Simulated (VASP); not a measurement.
# YHg (Pm-3m) in VASP: single point with PBEsol

Aim: the single point of YHg with PBEsol.

All numbers are computed with VASP 6.6.1; they aren't measurements. Logs are shortened: lines on timing, memory, paths and dates and some standing lists are left out, and cuts for length are marked.

**1. The cell of the first run**

It takes space group Pm-3m (No. 221, cubic). Conventional cell: a = 3.680 Å, b = 3.680 Å, c = 3.680 Å, α = 90.00°, β = 90.00°, γ = 90.00°. Y (site symmetry m-3m) has 8 Hg at 3.19 Å and 6 Y at 3.68 Å within 4.2 Å. Within 4.2 Å of Hg (site symmetry m-3m) lie 8 Y at 3.19 Å and 6 Hg at 3.68 Å.

**2. Single point, PBEsol**

File INCAR:

```
SYSTEM = YHg
PREC = Accurate
ENCUT = 500
EDIFF = 1E-6
ISMEAR = 0
SIGMA = 0.15
LREAL = .False.
LASPH = .True.
NELM = 120
ALGO = Normal
ISIF = 2
LWAVE = .False.
LCHARG = .False.
GGA = PS
NBANDS = 18
GGA_COMPAT = .False.
```

File KPOINTS:

```
Automatic mesh
0
Gamma
  6 6 6
  0.5 0.5 0.5
```

File POSCAR:

```
YHg
1.0
    3.6800000000      0.0000000000      0.0000000000
    0.0000000000      3.6800000000      0.0000000000
    0.0000000000      0.0000000000      3.6800000000
Y Hg
1 1
Direct
    0.5000000000      0.5000000000      0.5000000000
    0.0000000000      0.0000000000      0.0000000000
```

Potentials or basis: VASP PAW PBE potentials, release 64 (Y_sv, Hg).

Run with:

```sh
cat potpaw_PBE.64/Y_sv/POTCAR potpaw_PBE.64/Hg/POTCAR > POTCAR
mpirun -np 1 vasp_std > vasp.out
```

OUTCAR:

```text
SYSTEM = YHg
   PREC = Accurate
   ENCUT = 500
   EDIFF = 1E-6
   ISMEAR = 0
   LREAL = .False.
   LASPH = .True.
   NELM = 120
   ISIF = 2
   GGA = PS

 ion  position               nearest neighbor table
   1  0.500  0.500  0.500-   2 3.19   2 3.19   2 3.19   2 3.19   2 3.19   2 3.19   2 3.19   2 3.19

   2  0.000  0.000  0.000-   1 3.19   1 3.19   1 3.19   1 3.19   1 3.19   1 3.19   1 3.19   1 3.19

  LATTYP: Found a simple cubic cell.
 ALAT       =     3.6800000000

  Lattice vectors:

 A1 = (   3.6800000000,   0.0000000000,   0.0000000000)
 A2 = (   0.0000000000,   3.6800000000,   0.0000000000)
 A3 = (   0.0000000000,   0.0000000000,   3.6800000000)

Analysis of symmetry for initial positions (statically):
=====================================================================
 Subroutine PRICEL returns:
 Original cell was already a primitive cell.

 Routine SETGRP: Setting up the symmetry group for a
 simple cubic supercell.

 Subroutine GETGRP returns: Found 48 space group operations
 (whereof 48 operations were pure point group operations)
 out of a pool of 48 trial point group operations.

The static configuration has the point symmetry O_h .

Analysis of symmetry for dynamics (positions and initial velocities):
=====================================================================
 Subroutine PRICEL returns:
 Original cell was already a primitive cell.

 Routine SETGRP: Setting up the symmetry group for a
 simple cubic supercell.

 Subroutine GETGRP returns: Found 48 space group operations
 (whereof 48 operations were pure point group operations)
 out of a pool of 48 trial point group operations.

The dynamic configuration has the point symmetry O_h .

 Subroutine INISYM returns: Found 48 space group operations
 (whereof 48 operations are pure point group operations),
 and found     1 'primitive' translations

----------------------------------------------------------------------------------------

                                     Primitive cell

  volume of cell :      49.8360

  direct lattice vectors                    reciprocal lattice vectors
     3.680000000  0.000000000  0.000000000     0.271739130  0.000000000  0.000000000
     0.000000000  3.680000000  0.000000000     0.000000000  0.271739130  0.000000000
     0.000000000  0.000000000  3.680000000     0.000000000  0.000000000  0.271739130

  length of vectors
     3.680000000  3.680000000  3.680000000     0.271739130  0.271739130  0.271739130

  position of ions in fractional coordinates (direct lattice)
     0.500000000  0.500000000  0.500000000
     0.000000000  0.000000000  0.000000000

  ion indices of the primitive-cell ions
   primitive index   ion index
                 1           1
                 2           2

----------------------------------------------------------------------------------------

 KPOINTS: Automatic mesh

Automatic generation of k-mesh.
 Grid dimensions read from file:
 generate k-points for:    6    6    6

 Generating k-lattice:

  Cartesian coordinates                     Fractional coordinates (reciprocal lattice)
     0.045289855  0.000000000  0.000000000     0.166666667  0.000000000  0.000000000
     0.000000000  0.045289855  0.000000000     0.000000000  0.166666667  0.000000000
     0.000000000  0.000000000  0.045289855     0.000000000  0.000000000  0.166666667

  Length of vectors
     0.045289855  0.045289855  0.045289855

  Shift w.r.t. Gamma in fractional coordinates (k-lattice)
     0.500000000  0.500000000  0.500000000

 Subroutine IBZKPT returns following result:
 ===========================================

 Found     10 irreducible k-points:

 Following reciprocal coordinates:
            Coordinates               Weight
  0.083333  0.083333  0.083333      8.000000
  0.250000  0.083333  0.083333     24.000000
  0.416667  0.083333  0.083333     24.000000
  0.250000  0.250000  0.083333     24.000000
  0.416667  0.250000  0.083333     48.000000
  0.416667  0.416667  0.083333     24.000000
  0.250000  0.250000  0.250000      8.000000
  0.416667  0.250000  0.250000     24.000000
  0.416667  0.416667  0.250000     24.000000
  0.416667  0.416667  0.416667      8.000000
   k-points           NKPTS =     10   k-points in BZ     NKDIM =     10   number of bands    NBANDS=     18
   number of dos      NEDOS =    301   number of ions     NIONS =      2
   total plane-waves  NPLWV =  21952
   dimension x,y,z NGX =    28 NGY =   28 NGZ =   28
   dimension x,y,z NGXF=    56 NGYF=   56 NGZF=   56
   ions per type =               1   1
   NGX,Y,Z   is equivalent  to a cutoff of  12.65, 12.65, 12.65 a.u.
   NGXF,Y,Z  is equivalent  to a cutoff of  25.30, 25.30, 25.30 a.u.
 SYSTEM =  YHg
   PREC   = accura    normal or accurate (medium, high low for compatibility)
   ISTART =      0    job   : 0-new  1-cont  2-samecut
   ICHARG =      2    charge: 1-file 2-atom 10-const
   ISPIN  =      1    spin polarized calculation?
   LNONCOLLINEAR =      F non collinear calculations
   LSORBIT =      F    spin-orbit coupling
   LASPH  =      T    aspherical Exc in radial PAW
   ENCUT  =  500.0 eV  36.75 Ry    6.06 a.u.   6.71  6.71  6.71*2*pi/ulx,y,z
   NELM   =    120;   NELMIN=  2; NELMDL= -5     # of ELM steps
   EDIFF  = 0.1E-05   stopping-criterion for ELM
   LREAL  =      F    real-space projection
   EDIFFG = 0.1E-04   stopping-criterion for IOM
   NSW    =      0    number of steps for IOM
[... 5 lines left out ...]
   TEBEG  =    0.0;   TEEND  =   0.0 temperature during run
   PSTRESS=    0.0 pullay stress
   NELECT =      23.0000    total number of electrons
   NUPDOWN=      -1.0000    fix difference up-down
   EMIN   =  10.00;   EMAX   =-10.00  energy-range for DOS
   EFERMI =   0.00;   METHOD = LEGACY
   ISMEAR =     0;   SIGMA  =   0.15  broadening in eV -4-tet -1-fermi 0-gaus
   EFERMI_NEDOS =   21; number of points for ismear=-14 and -15
   IALGO  =     38    algorithm
   IMIX   =      4    mixing-type and parameters
     AMIX     =   0.40;   BMIX     =  1.00
     AMIX_MAG =   1.60;   BMIX_MAG =  1.00
  volume/ion in A,a.u.               =      24.92       168.16
  Fermi-wavevector in a.u.,A,eV,Ry     =   1.265133  2.390755 21.776972  1.600562
  Thomas-Fermi vector in A             =   2.398402
   LORBIT       =      0    0 simple, 1 ext, 2 COOP (PROOUT), +10 PAW based schemes
   GGA     = PS    functional components
   LHFCALC =     F    Hartree Fock is set to
   AEXX    =    0.0000 exact exchange contribution
   IVDW    =     0    specifies the selected vdW correction
   LEPSILON=     F    determine dielectric tensor
   LRPA    =     F    only Hartree local field effects (RPA)
 non-spin polarized calculation
 Gauss-broadening in eV      SIGMA  =   0.15
  energy-cutoff  :      500.00
  volume of cell :       49.84
 maximum number of plane-waves:      1277
 NGX is ok and might be reduce to    28
   NGX = 13   NGY = 13   NGZ = 13

 number of electron      23.0000002 magnetization

 Free energy of the ion-electron system (eV)
  ---------------------------------------------------
  ext. energy  EPLUGINS =         0.00000000
  ---------------------------------------------------
  free energy    TOTEN  =        -8.60764865 eV

  energy without entropy =       -8.58427056  energy(sigma->0) =       -8.59595960

 E-fermi :   3.9052     XC(G=0): -10.7590

 val. band max:        3.8247848366   @ k =   0.2500   0.2500   0.0833
 cond. band min:       3.9289581178   @ k =   0.4167   0.4167   0.4167
 fundamental gap:      0.1041732813
 Fermi energy:         3.9051820463

 k-point     1 :       0.0833    0.0833    0.0833
  band No.  band energies     occupation
      1     -39.1787      2.00000
      2     -19.1012      2.00000
      3     -19.0955      2.00000
      4     -19.0955      2.00000
      5      -3.8409      2.00000
      6      -3.7860      2.00000
[... 10 lines left out ...]
     17       9.0374      0.00000
     18       9.0374      0.00000

 k-point     2 :       0.2500    0.0833    0.0833
  band No.  band energies     occupation
      1     -39.1715      2.00000
      2     -19.2128      2.00000
      3     -19.0893      2.00000
      4     -19.0876      2.00000
      5      -3.7258      2.00000
      6      -3.6247      2.00000
[... 10 lines left out ...]
     17      10.3494      0.00000
     18      11.1095      0.00000

 k-point     3 :       0.4167    0.0833    0.0833
  band No.  band energies     occupation
      1     -39.1643      2.00000
      2     -19.3248      2.00000
      3     -19.0797      2.00000
      4     -19.0796      2.00000
      5      -3.6638      2.00000
      6      -3.4715      2.00000
[... 10 lines left out ...]
     17      11.6198      0.00000
     18      12.7061      0.00000

 k-point     4 :       0.2500    0.2500    0.0833
  band No.  band energies     occupation
      1     -39.1646      2.00000
      2     -19.2057      2.00000
      3     -19.1910      2.00000
      4     -19.0784      2.00000
      5      -3.6630      2.00000
      6      -3.5415      2.00000
[... 10 lines left out ...]
     17       9.0709      0.00000
     18      11.8234      0.00000

 k-point     5 :       0.4167    0.2500    0.0833
  band No.  band energies     occupation
      1     -39.1576      2.00000
      2     -19.3055      2.00000
      3     -19.1839      2.00000
      4     -19.0682      2.00000
      5      -3.6582      2.00000
      6      -3.6234      2.00000
[... 10 lines left out ...]
     17       9.8013      0.00000
     18      11.8700      0.00000

 k-point     6 :       0.4167    0.4167    0.0833
  band No.  band energies     occupation
      1     -39.1508      2.00000
      2     -19.2877      2.00000
      3     -19.2842      2.00000
      4     -19.0568      2.00000
      5      -3.8215      2.00000
      6      -3.6605      2.00000
[... 10 lines left out ...]
     17       8.9308      0.00000
     18      10.6819      0.00000

 k-point     7 :       0.2500    0.2500    0.2500
  band No.  band energies     occupation
      1     -39.1577      2.00000
      2     -19.1930      2.00000
      3     -19.1822      2.00000
      4     -19.1822      2.00000
      5      -3.5455      2.00000
      6      -3.4548      2.00000
[... 10 lines left out ...]
     17      10.5774      0.00000
     18      10.5774      0.00000

 k-point     8 :       0.4167    0.2500    0.2500
  band No.  band energies     occupation
      1     -39.1508      2.00000
      2     -19.2906      2.00000
      3     -19.1733      2.00000
      4     -19.1730      2.00000
      5      -3.6722      2.00000
      6      -3.5021      2.00000
[... 10 lines left out ...]
     17       9.3512      0.00000
     18      12.1213      0.00000

 k-point     9 :       0.4167    0.4167    0.2500
  band No.  band energies     occupation
      1     -39.1440      2.00000
      2     -19.2766      2.00000
      3     -19.2748      2.00000
      4     -19.1623      2.00000
      5      -3.7206      2.00000
      6      -3.5492      2.00000
[... 10 lines left out ...]
     17       9.3621      0.00000
     18      10.9383      0.00000

 k-point    10 :       0.4167    0.4167    0.4167
  band No.  band energies     occupation
      1     -39.1372      2.00000
      2     -19.2654      2.00000
      3     -19.2654      2.00000
      4     -19.2653      2.00000
      5      -3.6382      2.00000
      6      -3.5795      2.00000
[... 10 lines left out ...]
     17      10.3374      0.00000
     18      10.3374      0.00000

------------------------ aborting loop because EDIFF is reached ----------------------------------------

  FORCE on cell =-STRESS in cart. coord.  units (eV):
  Direction    XX          YY          ZZ          XY          YZ          ZX
  --------------------------------------------------------------------------------------
  -------------------------------------------------------------------------------------
  Total       -0.2359489     -0.2359489     -0.2359489      0.0000000      0.0000000      0.0000000
  in kB       -7.5855159     -7.5855159     -7.5855159      0.0000000      0.0000000      0.0000000
  external PRESSURE =      -7.5855159 kB  Pullay stress =       0.0000000 kB

 VOLUME and BASIS-vectors are now :
 -----------------------------------------------------------------------------
  energy-cutoff  :      500.00
  volume of cell :       49.84
      direct lattice vectors                 reciprocal lattice vectors
     3.680000000  0.000000000  0.000000000     0.271739130  0.000000000  0.000000000
     0.000000000  3.680000000  0.000000000     0.000000000  0.271739130  0.000000000
     0.000000000  0.000000000  3.680000000     0.000000000  0.000000000  0.271739130

 POSITION                                       TOTAL-FORCE (eV/Angst)
 -----------------------------------------------------------------------------------
      1.84000      1.84000      1.84000         0.000000      0.000000      0.000000
      0.00000      0.00000      0.00000         0.000000      0.000000      0.000000
 -----------------------------------------------------------------------------------
    total drift:                               -0.000000      0.000000      0.000000

  FREE ENERGIE OF THE ION-ELECTRON SYSTEM (eV)
  ---------------------------------------------------
  free  energy   TOTEN  =        -8.6076486488 eV

  energy  without entropy=       -8.5842705556  energy(sigma->0) =       -8.59595960
```

Wall time 7 s (1 thread of Intel Xeon 8259CL, shared host); peak memory 0.17 GiB.

What came out:

```yaml
Free_energy: -8.6076 eV
Pressure: -0.8 GPa
Band_gap_on_the_k_mesh: zero (an odd number of electrons rules out a gap without spin polarisation)
```

Caveat: the PAW data sets were made with another functional, which shifts forces and pressure a little; spin-orbit coupling is left out, which moves the levels of the heavy elements.

The gap in the log of VASP goes by the Fermi energy; the results here count the filled bands.